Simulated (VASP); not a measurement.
# In2Ni3S2 (R-3m) in VASP: single point with PBEsol

Aim: the single point of In2Ni3S2 with PBEsol.

Everything below comes from runs of VASP 6.6.1. Logs are shortened: lines on timing, memory, paths and dates and some standing lists are left out, and cuts for length are marked.

## Step 1: The cell of the first run

Symmetry: R-3m, No. 166, trigonal system. The conventional cell has a = 5.320 Å, b = 5.320 Å, c = 13.412 Å, α = 90.00°, β = 90.00°, γ = 120.00°. Within 3.5 Å of In (site symmetry -3m) lie 6 Ni at 2.66 Å and 8 S at 2.97 to 3.42 Å. Within 3.8 Å of In (site symmetry -3m) lie 6 Ni at 2.71 Å and 8 S at 3.16 to 3.74 Å and 6 In at 3.80 Å. Ni (site symmetry 2/m) has 2 S at 2.15 Å and 4 Ni at 2.66 Å and 4 In at 2.66 to 2.71 Å within 2.8 Å. S (site symmetry 3m) has 3 Ni at 2.15 Å within 2.8 Å.

## Step 2: Single point, PBEsol

File INCAR:

```
SYSTEM = In2Ni3S2
ALGO     = Normal         ! electronic algorithm
EDIFF    = 1E-6           ! SCF threshold, eV
ENCUT    = 600            ! plane-wave cutoff, eV
GGA      = PS             ! functional
GGA_COMPAT= .FALSE.      
ISIF     = 2              ! what is computed and relaxed
ISMEAR   = -1             ! smearing method
LASPH    = .TRUE.         ! aspherical terms in the spheres
LCHARG   = .FALSE.        ! write CHGCAR
LREAL    = .FALSE.        ! projectors in reciprocal space
LWAVE    = .FALSE.        ! write WAVECAR
NBANDS   = 43             ! bands
NELM     = 120            ! most SCF steps
PREC     = Accurate       ! precision mode
SIGMA    = 0.15           ! smearing width, eV
```

File KPOINTS:

```
k-points
0
G
  9 9 9
  0 0 0
```

File POSCAR:

```
In2Ni3S2
1.0
    2.6599451275      1.5357200354      4.4705783139
   -2.6599451275      1.5357200354      4.4705783139
    0.0000000000     -3.0714400708      4.4705783139
In Ni S
2 3 2
Direct
    0.5000000000      0.5000000000      0.5000000000
    0.0000000000      0.0000000000      0.0000000000
    0.5000000000      0.0000000000      0.0000000000
    0.0000000000      0.5000000000      0.0000000000
    0.0000000000      0.0000000000      0.5000000000
    0.7212956827      0.7212956827      0.7212956827
    0.2787043173      0.2787043173      0.2787043173
```

Potentials or basis: VASP PAW PBE potentials, release 64 (In_d, Ni, S).

Launch:

```bash
cat potpaw_PBE.64/In_d/POTCAR potpaw_PBE.64/Ni/POTCAR potpaw_PBE.64/S/POTCAR > POTCAR
mpirun -np 1 vasp_std > vasp.out
```

OUTCAR:

```text
SYSTEM = In2Ni3S2
   EDIFF = 1E-6
   ENCUT = 600
   GGA = PS
   ISIF = 2
   ISMEAR = -1
   LASPH = .TRUE.
   LREAL = .FALSE.
   NELM = 120
   PREC = Accurate

 ion  position               nearest neighbor table
   1  0.500  0.500  0.500-   5 2.66   5 2.66   3 2.66   3 2.66   4 2.66   4 2.66   6 2.97   7 2.97
                             2 3.80   2 3.80   2 3.80   2 3.80   2 3.80   2 3.80
   2  0.000  0.000  0.000-   3 2.71   4 2.71   4 2.71   3 2.71   5 2.71   5 2.71   6 3.16   7 3.16
                             6 3.16   7 3.16   6 3.16   7 3.16   1 3.80   1 3.80   1 3.80   1 3.80
   3  0.500  0.000  0.000-   6 2.15   7 2.15   4 2.66   4 2.66   1 2.66   1 2.66   5 2.66   5 2.66
                             2 2.71   2 2.71
   4  0.000  0.500  0.000-   6 2.15   7 2.15   3 2.66   3 2.66   1 2.66   5 2.66   1 2.66   5 2.66
                             2 2.71   2 2.71
   5  0.000  0.000  0.500-   6 2.15   7 2.15   1 2.66   1 2.66   3 2.66   4 2.66   4 2.66   3 2.66
                             2 2.71   2 2.71
   6  0.721  0.721  0.721-   3 2.15   4 2.15   5 2.15   1 2.97   2 3.16   2 3.16   2 3.16
   7  0.279  0.279  0.279-   3 2.15   4 2.15   5 2.15   1 2.97   2 3.16   2 3.16   2 3.16

  LATTYP: Found a trigonal (rhomboedric) cell.
 ALAT       =     5.4240035554
 COS(alpha) =     0.5190106950

  Lattice vectors:

 A1 = (   2.6599451275,   1.5357200354,   4.4705783139)
 A2 = (  -2.6599451275,   1.5357200354,   4.4705783139)
 A3 = (   0.0000000000,  -3.0714400708,   4.4705783139)

Analysis of symmetry for initial positions (statically):
=====================================================================
 Subroutine PRICEL returns:
 Original cell was already a primitive cell.

 Routine SETGRP: Setting up the symmetry group for a
 trigonal (rhombohedral) supercell.

 Subroutine GETGRP returns: Found 12 space group operations
 (whereof 12 operations were pure point group operations)
 out of a pool of 12 trial point group operations.

The static configuration has the point symmetry D_3d.

Analysis of symmetry for dynamics (positions and initial velocities):
=====================================================================
 Subroutine PRICEL returns:
 Original cell was already a primitive cell.

 Routine SETGRP: Setting up the symmetry group for a
 trigonal (rhombohedral) supercell.

 Subroutine GETGRP returns: Found 12 space group operations
 (whereof 12 operations were pure point group operations)
 out of a pool of 12 trial point group operations.

The dynamic configuration has the point symmetry D_3d.

 Subroutine INISYM returns: Found 12 space group operations
 (whereof 12 operations are pure point group operations),
 and found     1 'primitive' translations

[... 112 lines left out ...]
   POTIM  = 0.5000    time-step for ionic-motion
   TEBEG  =    0.0;   TEEND  =   0.0 temperature during run
   PSTRESS=    0.0 pullay stress
   NELECT =      68.0000    total number of electrons
   NUPDOWN=      -1.0000    fix difference up-down
   EMIN   =  10.00;   EMAX   =-10.00  energy-range for DOS
   EFERMI =   0.00;   METHOD = LEGACY
   ISMEAR =    -1;   SIGMA  =   0.15  broadening in eV -4-tet -1-fermi 0-gaus
   EFERMI_NEDOS =   21; number of points for ismear=-14 and -15
   IALGO  =     38    algorithm
   IMIX   =      4    mixing-type and parameters
     AMIX     =   0.40;   BMIX     =  1.00
     AMIX_MAG =   1.60;   BMIX_MAG =  1.00
  volume/ion in A,a.u.               =      15.65       105.63
  Fermi-wavevector in a.u.,A,eV,Ry     =   1.396405  2.638822 26.530620  1.949946
  Thomas-Fermi vector in A             =   2.519762
   LORBIT       =      0    0 simple, 1 ext, 2 COOP (PROOUT), +10 PAW based schemes
   GGA     = PS    functional components
   LHFCALC =     F    Hartree Fock is set to
   AEXX    =    0.0000 exact exchange contribution
   IVDW    =     0    specifies the selected vdW correction
   LEPSILON=     F    determine dielectric tensor
   LRPA    =     F    only Hartree local field effects (RPA)
 non-spin polarized calculation
  energy-cutoff  :      600.00
  volume of cell :      109.57
 maximum number of plane-waves:      3684
 NGX is ok and might be reduce to    48
   NGX = 21   NGY = 21   NGZ = 21

 number of electron      67.9999993 magnetization

 Free energy of the ion-electron system (eV)
  ---------------------------------------------------
  ext. energy  EPLUGINS =         0.00000000
  ---------------------------------------------------
  free energy    TOTEN  =       -36.59806927 eV

  energy without entropy =      -36.36322022  energy(sigma->0) =      -36.48064475

 E-fermi :   8.7447     XC(G=0): -11.7130

 val. band max:        8.7440458765   @ k =   0.2222  -0.0000   0.0000
 cond. band min:       8.7458447923   @ k =  -0.3333   0.1111   0.0000
 fundamental gap:      0.0017989157
 Fermi energy:         8.7447368375

 k-point     1 :       0.0000    0.0000    0.0000
  band No.  band energies     occupation
      1      -6.2169      2.00000
      2      -5.8080      2.00000
      3      -5.8080      2.00000
      4      -5.7891      2.00000
      5      -5.7891      2.00000
      6      -5.7674      2.00000
[... 1093 lines left out ...]
     42      14.2923      0.00000
     43      14.6994      0.00000

 [... further k-points ...]

------------------------ aborting loop because EDIFF is reached ----------------------------------------

  FORCE on cell =-STRESS in cart. coord.  units (eV):
  Direction    XX          YY          ZZ          XY          YZ          ZX
  --------------------------------------------------------------------------------------
  -------------------------------------------------------------------------------------
  Total        0.1597575      0.1597575      0.1992837      0.0000000      0.0000000     -0.0000000
  in kB        2.3359963      2.3359963      2.9139533      0.0000000      0.0000000     -0.0000000
  external PRESSURE =       2.5286486 kB  Pullay stress =       0.0000000 kB

 VOLUME and BASIS-vectors are now :
 -----------------------------------------------------------------------------
  energy-cutoff  :      600.00
  volume of cell :      109.57
      direct lattice vectors                 reciprocal lattice vectors
     2.659945127  1.535720035  4.470578314     0.187973802  0.108526725  0.074561569
    -2.659945127  1.535720035  4.470578314    -0.187973802  0.108526725  0.074561569
     0.000000000 -3.071440071  4.470578314     0.000000000 -0.217053451  0.074561569

 POSITION                                       TOTAL-FORCE (eV/Angst)
 -----------------------------------------------------------------------------------
      0.00000      0.00000      6.70587         0.000000      0.000000      0.000000
      0.00000      0.00000      0.00000         0.000000      0.000000      0.000000
      1.32997      0.76786      2.23529         0.000000     -0.000000      0.000000
     -1.32997      0.76786      2.23529         0.000000      0.000000      0.000000
      0.00000     -1.53572      2.23529        -0.000000     -0.000000      0.000000
      0.00000      0.00000      9.67383         0.000000      0.000000     -0.008493
      0.00000      0.00000      3.73791         0.000000      0.000000      0.008493
 -----------------------------------------------------------------------------------
    total drift:                                0.000000     -0.000000      0.000000

  FREE ENERGIE OF THE ION-ELECTRON SYSTEM (eV)
  ---------------------------------------------------
  free  energy   TOTEN  =       -36.5980692691 eV

  energy  without entropy=      -36.3632202222  energy(sigma->0) =      -36.48064475
```

OSZICAR:

```text
N       E                     dE             d eps       ncg     rms          rms(c)
DAV:   1     0.672630828827E+03    0.67263E+03   -0.33595E+04  7326   0.235E+03
[... 16 lines left out ...]
DAV:  18    -0.365981027079E+02   -0.11922E-05   -0.99623E-07  4442   0.658E-03    0.177E-01
DAV:  19    -0.365980929559E+02    0.97520E-05   -0.23536E-06  6653   0.897E-03    0.145E-01
DAV:  20    -0.365980892171E+02    0.37388E-05   -0.12917E-06  4103   0.597E-03    0.140E-01
DAV:  21    -0.365980849993E+02    0.42178E-05   -0.10064E-06  3909   0.604E-03    0.130E-01
DAV:  22    -0.365980737502E+02    0.11249E-04   -0.91225E-06  8760   0.141E-02    0.899E-02
DAV:  23    -0.365980691681E+02    0.45821E-05   -0.38902E-06  7624   0.925E-03    0.633E-02
DAV:  24    -0.365980692691E+02   -0.10094E-06   -0.16043E-07  3826   0.386E-03
   1 F= -.36598069E+02 E0= -.36480645E+02  d E =-.234849E+00
```

stdout:

```text
POSCAR found type information on POSCAR InNiS
 POSCAR found :  3 types and       7 ions
 scaLAPACK will be used
 -----------------------------------------------------------------------------
|                                                                             |
|                                                                             |
|     You enforced a specific xc type in the INCAR file but a different       |
|     I HOPE YOU KNOW WHAT YOU ARE DOING!                                     |
|                                                                             |
 -----------------------------------------------------------------------------

 LDA part: xc-table for (Slater+PW92), standard interpolation
 POSCAR, INCAR and KPOINTS ok, starting setup
 FFT: planning ... GRIDC
 FFT: planning ... GRID_SOFT
 FFT: planning ... GRID
 WAVECAR not read
 entering main loop
```

Run time: 28 min. Hardware: 1 thread of Intel Xeon 8259CL, shared host; peak memory 0.62 GiB.

Results:

```
Free energy            : -36.5981 eV
Pressure               : 0.3 GPa
Largest force          : 0.008 eV/Å
Band gap on the k mesh : zero (bands 34 and 35 overlap by 0.40 eV)
```

Forces in eV/Å, atoms in the order of the input:
```
In   0.000  0.000  0.000
In   0.000  0.000  0.000
Ni   0.000  0.000  0.000
Ni   0.000  0.000  0.000
Ni   0.000  0.000  0.000
S    0.000  0.000 -0.008
S    0.000  0.000  0.008
```

Caveat: the PAW data sets were made with another functional, which shifts forces and pressure a little; spin-orbit coupling is left out, which moves the levels of the heavy elements; the run has no spin polarisation.
